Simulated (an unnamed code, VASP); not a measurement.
**Cross-check of CeO2 (Cerianite) between VASP and the unnamed code**

Aim: how closely do two programs agree when they are given the same cell, functional and k mesh?

Main program and level: unnamed code; plane waves, with VASP 6.6.1 beside it; band structure at LDA and band structure at PBE.

In doubt: the elements are of a kind flagged for part-filled d or f shells, though by formal charges that shell is empty here, so the flag may not apply; the elements are of a kind flagged for part-filled d or f shells, though by formal charges that shell is empty here, so the flag may not apply.

## 1. Starting point

It takes space group Fm-3m (No. 225, cubic). The conventional cell has a = 5.411 Å, b = 5.411 Å, c = 5.411 Å, α = 90.00°, β = 90.00°, γ = 90.00°. Nearest to Ce lie 8 O at 2.34 Å. O has 4 Ce at 2.34 Å nearest. Farther neighbours and most contacts between anions are not listed.

Coordinates:

```cif
data_structure
_symmetry_space_group_name_H-M 'P 1'
_symmetry_Int_Tables_number 1
_cell_length_a 3.8262
_cell_length_b 3.8262
_cell_length_c 7.6523
_cell_angle_alpha 60.000
_cell_angle_beta 60.000
_cell_angle_gamma 60.000
_cell_volume 79.21
loop_
_atom_site_label
_atom_site_type_symbol
_atom_site_fract_x
_atom_site_fract_y
_atom_site_fract_z
_atom_site_occupancy
Ce1 Ce 0.00000 0.00000 0.00000 1
Ce2 Ce 0.00000 0.00000 0.50000 1
O3 O 0.75000 0.75000 0.37500 1
O4 O 0.75000 0.75000 0.87500 1
O5 O 0.25000 0.25000 0.12500 1
O6 O 0.25000 0.25000 0.62500 1
```

## 2. The unnamed code: band structure, LDA

The unnamed code runs on its default PAW (the set named soft_2) files.

The same path points are solved in both programs, so levels can be compared one by one.

input.yaml

```yaml
crystal:
  lattice:
    - [0.0, 2.7055, 2.7055]
    - [2.7055, 0.0, 2.7055]
    - [5.411, 5.411, 0.0]
  atoms:
    - { symbol: Ce, position: [0.0, 0.0, 0.0], spin: 1.0 }
    - { symbol: Ce, position: [0.0, 0.0, 0.5], spin: -1.0 }
    - { symbol: O, position: [0.75, 0.75, 0.375] }
    - { symbol: O, position: [0.75, 0.75, 0.875] }
    - { symbol: O, position: [0.25, 0.25, 0.125] }
    - { symbol: O, position: [0.25, 0.25, 0.625] }
hamiltonian:
  xc: lda
  pseudopotentials: { kind: paw }
magnetization:
  spin_polarized: true
kpoints:
  mp_grid: { grid: [8, 8, 8] }
  band_path:
    path:
      - [0.0, 0.0, 0.0]
      - [0.0, 0.14286, 0.14286]
      - [0.0, 0.28571, 0.28571]
      - [0.0, 0.5, 0.5]
      - [-0.05357, 0.47321, 0.44643]
      - [-0.21429, 0.39286, 0.28571]
      - [-0.32143, 0.33929, 0.17857]
      - [-0.26786, 0.26786, 0.5]
      - [-0.17857, 0.17857, 0.5]
      - [-0.04464, 0.04464, 0.5]
      - [0.0, 0.0, 0.5]
      - [0.0, 0.0, 0.35714]
      - [0.0, 0.0, 0.14286]
      - [0.0, 0.0, 0.0]
      - [-0.09821, 0.09821, 0.0]
      - [-0.19643, 0.19643, 0.0]
      - [-0.34375, 0.34375, 0.0]
      - [-0.36607, 0.26786, 0.26786]
      - [-0.43304, 0.13393, 0.13393]
      - [-0.47768, 0.04464, 0.04464]
      - [-0.5, 0.0, 0.0]
      - [-0.48661, 0.0, 0.08036]
      - [-0.47768, 0.0, 0.13393]
      - [-0.46875, 0.0, 0.1875]
      - [-0.33482, 0.0, 0.27679]
      - [-0.13393, 0.0, 0.41071]
      - [0.0, 0.0, 0.5]
      - [0.0, 0.49107, 0.58929]
      - [0.0, 0.48214, 0.67857]
      - [0.0, 0.46875, 0.8125]
    npoints: 1
scf:
  occupations: { method: gaussian, width: 0.03 }
  n_extra_bands: 12
output:
  forces: true
  stress: true
  eigenvalues: true
```

Run with:

```bash
$ dft run input.yaml --threads 4 --pin off --max-ram 9216MiB --backend cpu --events-out ev --progress --plain --runs-dir out
```

Numbers of over 12 decimals in the logs are rounded to 6 here.

Output:

```text
scf.n_extra_bands = 12 over 24 filled bands (N_el = 48.0): the run solves 36 bands
Engine: dft, aarch64-unknown-linux-gnu
Pseudopotentials: kind: paw
Pseudopotential: Ce, paw, valence charge 12, recommended cutoff 420 eV (normal), Ce.paw
Pseudopotential: O, paw, valence charge 6, recommended cutoff 420 eV (normal), O.paw
Functional definition: SPW92
  exchange = slater_x
  correlation = pw_c
Crystal: 6 atoms, lattice volume = 79.214 Å³
Basis set: ecut = 420 eV, 1527 PW (Γ)
Bands: 36, of which v1, the nominal top of the filled ones, is band 24 counted from 1 (23 counted from 0)
Symmetry: 12 space group operations
Space group: R-3m (ITA 166), of the structure as read, at distance tolerance 4.3e-5 Å
Magnetic group: BNS 166.102 (UNI 1332), of the structure as read, at distance tolerance 4.3e-5 Å
k-points: 65 of 512
Non-local potential: Ce, projectors of the file, l = 0: 3, l = 1: 2, l = 2: 2, l = 3: 3
Non-local potential: O, projectors of the file, l = 0: 2, l = 1: 2, l = 2: 1
PAW form: soft (Blöchl's): semilocal exchange-correlation on the pseudo side does not see the compensation charge
PAW frozen core: Ce, regenerated for the run's functional, and the local potential with it (the file was generated under x = pbe(κ = 0.804, μ = 0.219515), c = pbe(β = 0.066725))
PAW frozen core: O, regenerated for the run's functional, and the local potential with it (the file was generated under x = pbe(κ = 0.804, μ = 0.219515), c = pbe(β = 0.066725))
PAW one-centre angular grid: Ce, 590 points (default); XC on 64 Gauss nodes
PAW one-centre angular grid: O, 110 points (default); XC on 64 Gauss nodes
Initial density: superposition of atomic densities (chi_scale 0.1, normalization cell, long waves kept (reshape's long-wave potential 0.00 eV rms))
Starting moments: Σ|m| = 2 μB on 2 of 6 sites
Starting magnetic order: antiferromagnet; a translation exchanges its spin sublattices: spin-degenerate at every k-point
Initial wavefunctions: pseudopotential atomic-orbital guess
Functional: x = slater, c = lda
SCF iter   1: F=—  HF=-15029.946680 eV  |F-HF|=—  |Δ(HF+E_count)|=         —  Δρ=9.26e-2 (↑9.26e-2 ↓9.26e-2)  dr2=1.00e1  dr2_m=8.53e-1  M=0.000 μB ∫|m|=0.524 μB  β_m=0.30  ethr=3.10e-3  ⟨swp⟩=5.3  Hψ=9648  notcnv=0
Mixer restart at iter 1: flushing history
preconditioner: auto → Resta (q_TF=auto, 2.510 Å⁻¹)  ε∞=7.4  [insulator: Δε(μ)=2.488 eV  Ē_g=10.910 eV  σ=0.030 eV  W_gap=1.00  n_scr=22 (ndim 8)  ℏωp=27.7 eV  f_vac=0.002  D(μ)=0.00/eV (n_scr^D=0)  ε∞_Penn≈7.4]
spin=Collinear: Resta preconditioning applied to the charge; magnetization (m = ρ↑ − ρ↓) channel mixes plain (no charge-response kernel on spin).
SCF iter   2: F=—  HF=-15028.591349 eV  |F-HF|=—  |Δ(HF+E_count)|=    1.36e0  Δρ=6.47e-2 (↑6.47e-2 ↓6.47e-2)  dr2=3.98e0  dr2_m=4.99e-1  M=0.000 μB ∫|m|=0.312 μB  β_m=0.59  ethr=3.10e-3  ⟨swp⟩=4.0  Hψ=5538  notcnv=0  defer=384
SCF iter   3: F=—  HF=-15027.124204 eV  |F-HF|=—  |Δ(HF+E_count)|=    1.47e0  Δρ=1.22e-2 (↑1.22e-2 ↓1.22e-2)  dr2=2.58e-1  dr2_m=4.05e-2  M=0.000 μB ∫|m|=0.122 μB  β_m=0.69  ethr=3.10e-3  ⟨swp⟩=8.0  Hψ=6836  notcnv=0  defer=391
SCF iter   4: F=—  HF=-15027.263886 eV  |F-HF|=—  |Δ(HF+E_count)|=   1.40e-1  Δρ=4.41e-3 (↑4.41e-3 ↓4.41e-3)  dr2=7.09e-2  dr2_m=6.30e-4  M=0.000 μB ∫|m|=0.017 μB  β_m=0.78  ethr=5.38e-4  ⟨swp⟩=5.8  Hψ=5978  notcnv=0  defer=333
SCF iter   5: F=—  HF=-15027.309461 eV  |F-HF|=—  |Δ(HF+E_count)|=   4.56e-2  Δρ=1.56e-3 (↑1.56e-3 ↓1.56e-3)  dr2=9.70e-3  dr2_m=3.59e-5  M=0.000 μB ∫|m|=0.003 μB  β_m=0.89  ethr=1.48e-4  ⟨swp⟩=4.8  Hψ=4885  notcnv=0  defer=335
SCF iter   6: F=—  HF=-15027.308402 eV  |F-HF|=—  |Δ(HF+E_count)|=   1.06e-3  Δρ=7.98e-4 (↑7.98e-4 ↓7.98e-4)  dr2=2.34e-3  dr2_m=5.50e-5  M=0.000 μB ∫|m|=0.004 μB  β_m=0.85  ethr=2.02e-5  ⟨swp⟩=4.9  Hψ=4060  notcnv=0  defer=333
SCF iter   7: F=—  HF=-15027.308577 eV  |F-HF|=—  |Δ(HF+E_count)|=   1.75e-4  Δρ=2.23e-4 (↑2.23e-4 ↓2.23e-4)  dr2=1.32e-4  dr2_m=1.53e-6  M=0.000 μB ∫|m|=0.001 μB  β_m=0.92  ethr=4.88e-6  ⟨swp⟩=2.7  Hψ=4510  notcnv=0  defer=326
SCF iter   8: F=—  HF=-15027.308813 eV  |F-HF|=—  |Δ(HF+E_count)|=   2.36e-4  Δρ=5.28e-5 (↑5.28e-5 ↓5.28e-5)  dr2=3.84e-6  dr2_m=3.36e-7  M=0.000 μB ∫|m|=0.000 μB  β_m=0.96  ethr=2.75e-7  ⟨swp⟩=2.3  Hψ=4412  notcnv=0  defer=324
SCF iter   9: F=—  HF=-15027.308818 eV  |F-HF|=—  |Δ(HF+E_count)|=   4.30e-6  Δρ=8.10e-6 (↑8.10e-6 ↓8.10e-6)  dr2=1.39e-7  dr2_m=6.97e-10  M=0.000 μB ∫|m|=0.000 μB  β_m=0.98  ethr=8.00e-9  ⟨swp⟩=2.6  Hψ=3971  notcnv=0  defer=324
SCF iter  10: F=—  HF=-15027.308818 eV  |F-HF|=—  |Δ(HF+E_count)|=   9.43e-8  Δρ=1.47e-6 (↑1.47e-6 ↓1.47e-6)  dr2=6.46e-9  dr2_m=1.97e-11  M=0.000 μB ∫|m|=0.000 μB  β_m=0.99  ethr=2.89e-10  ⟨swp⟩=2.1  Hψ=3909  notcnv=0  defer=324
SCF iter  11: F=-15027.308818 eV  HF=-15027.308818 eV  |F-HF|=5.68e-9  |Δ(HF+E_count)|=   1.24e-9  Δρ=1.34e-6 (↑1.34e-6 ↓1.34e-6)  dr2=6.06e-9  dr2_m=4.16e-12  M=0.000 μB ∫|m|=0.000 μB  ethr=1.34e-11  ⟨swp⟩=10.3  Hψ=12329  notcnv=0
SCF 1 converged in 11 iterations: F = -15027.308818 eV  dr2 = 6.06e-9
  greatest PAW one-centre occupation: 0.990 electrons in one spin orbital (limit 2), on the Ce atom at site 1 (counted from 0), in its partial waves of l = 0
WARN: the starting moments were not kept: the SCF closed with an absolute magnetisation of 1.2e-6 μB, where they sum to 2 μB in size (2 sites). That is at most 0.1 of that sum. Measured as dr2_m measures the in/out step, that magnetisation stands 2.8e-13 eV from none, at or under the dr2_threshold of 1.0e-7 eV: it is no larger than a step whose dr2_m would equal this threshold. The system may hold no moment; this SCF [...]
NSCF: frozen V_eff on 30 k-points
SCF converged after 11 iterations
Magnetization: 0.0000 μB (24.0000 up, 24.0000 down)
Absolute magnetization: 0.0000 μB (∫|ρ↑−ρ↓|, with the PAW one-centre terms)
Spin contamination: 0.0000 ħ² per cell (⟨S²⟩ above its minimum at these occupations)
Per-site moments (μB) at R_I (Å): [(2.3839143017324662e-7, 0.966501), (-2.3839143017324657e-7, 0.966501), (1.2337515204233063e-7, 0.966501), (-1.2337515204233066e-7, 0.966501), (-1.2337515181726296e-7, 0.966501), (1.2337515181726296e-7, 0.966501)]
Free energy (F): -15027.308818 eV
Harris-Foulkes:  -15027.308818 eV  (|F-HF|=5.68e-9)
Internal energy: -15027.308818 eV  (E = F + TS)
E sigma→0 (E₀):  -15027.308818 eV
Fermi energy:    11.806993 eV
--- Per-component energies (eV) ---
  E_band       = 47.417123
  E_kinetic    = 1473.519036
  E_local      = -1846.358396  (includes V_loc(G=0)·N_el)
  E_nonlocal   = 80.214860
  E_hartree    = 649.295744
  E_xc         = -750.160384
  E_vxc        = -888.988578  (∫ρ·V_xc dr)
  E_paw        = -11176.223049  (= ΣΔE_a)
  E_vpaw       = -69.571510  (= ΣTr[D̂ρ^β])
  E_aug_tail   = 0.009912  (compensation charges beyond the density's cutoff)
  E_ewald      = -3458.864926
  E_core_change = 1.258386  (= ΣΔE_core)
  E_smearing   = -0.000000  (= −TS)
  E_closure    = 0.000000  (closes the sum)
  Σ components = -15027.308818   (vs F -15027.308818, Δ=0.00e0)
--- Forces (eV/Å), atoms counted from 1 ---
  atom   1  Ce     0.00000000     0.00000000    -0.00000000
  atom   2  Ce     0.00000000    -0.00000000     0.00000000
  atom   3  O     -0.00000093    -0.00000093     0.00000093
  atom   4  O     -0.00000093    -0.00000093     0.00000093
  atom   5  O      0.00000093     0.00000093    -0.00000093
  atom   6  O      0.00000093     0.00000093    -0.00000093
  max |Σ_I F_I| component: 1.85e-17 eV/Å
--- Stress (GPa, compression-positive) ---
       -5.645479       0.000256      -0.000256
        0.000256      -5.645479      -0.000256
       -0.000256      -0.000256      -5.645479
  P = ⅓ Tr σ = -5.6455 GPa (-56.455 kbar)
--- Band table (eV; the first three rows and the last of 130) ---
  k-point 0 ↑: bands = [... 20 lower, 10.0200, 10.1986, 10.1987, 10.1987, 12.7797, 12.9674, 12.9674, 13.0973, ... 8 higher]
  k-point 1 ↑: bands = [... 20 lower, 10.0131, 10.1582, 10.1827, 10.1827, 12.8246, 12.9715, 12.9715, 13.0936, ... 8 higher]
  k-point 2 ↑: bands = [... 20 lower, 10.0010, 10.0514, 10.1394, 10.1394, 12.9482, 12.9843, 12.9843, 13.0818, ... 8 higher]
  k-point 64 ↓: bands = [... 20 lower, 9.8653, 9.8653, 10.6732, 10.6732, 12.8552, 12.8552, 12.9958, 12.9958, ... 8 higher]
```

The job ended after 15 s (4 threads of Arm Neoverse V2, shared host; peak memory 0.69 GiB; 57 s of CPU time).

[end of part 1 of 3]

[Lines on the potential files, build, host, timing and source positions are cut from VASP's logs without a mark.]

[Logs are printed without paths, hosts, clocks, repeated set-up lines and the standing remarks that a program may print on its own settings, such as how far it seeks lower states.]

[Hosts, paths, dates, database ids (printed as entryN), source tags and the programs' standing remarks are cut or masked in the printed files.]
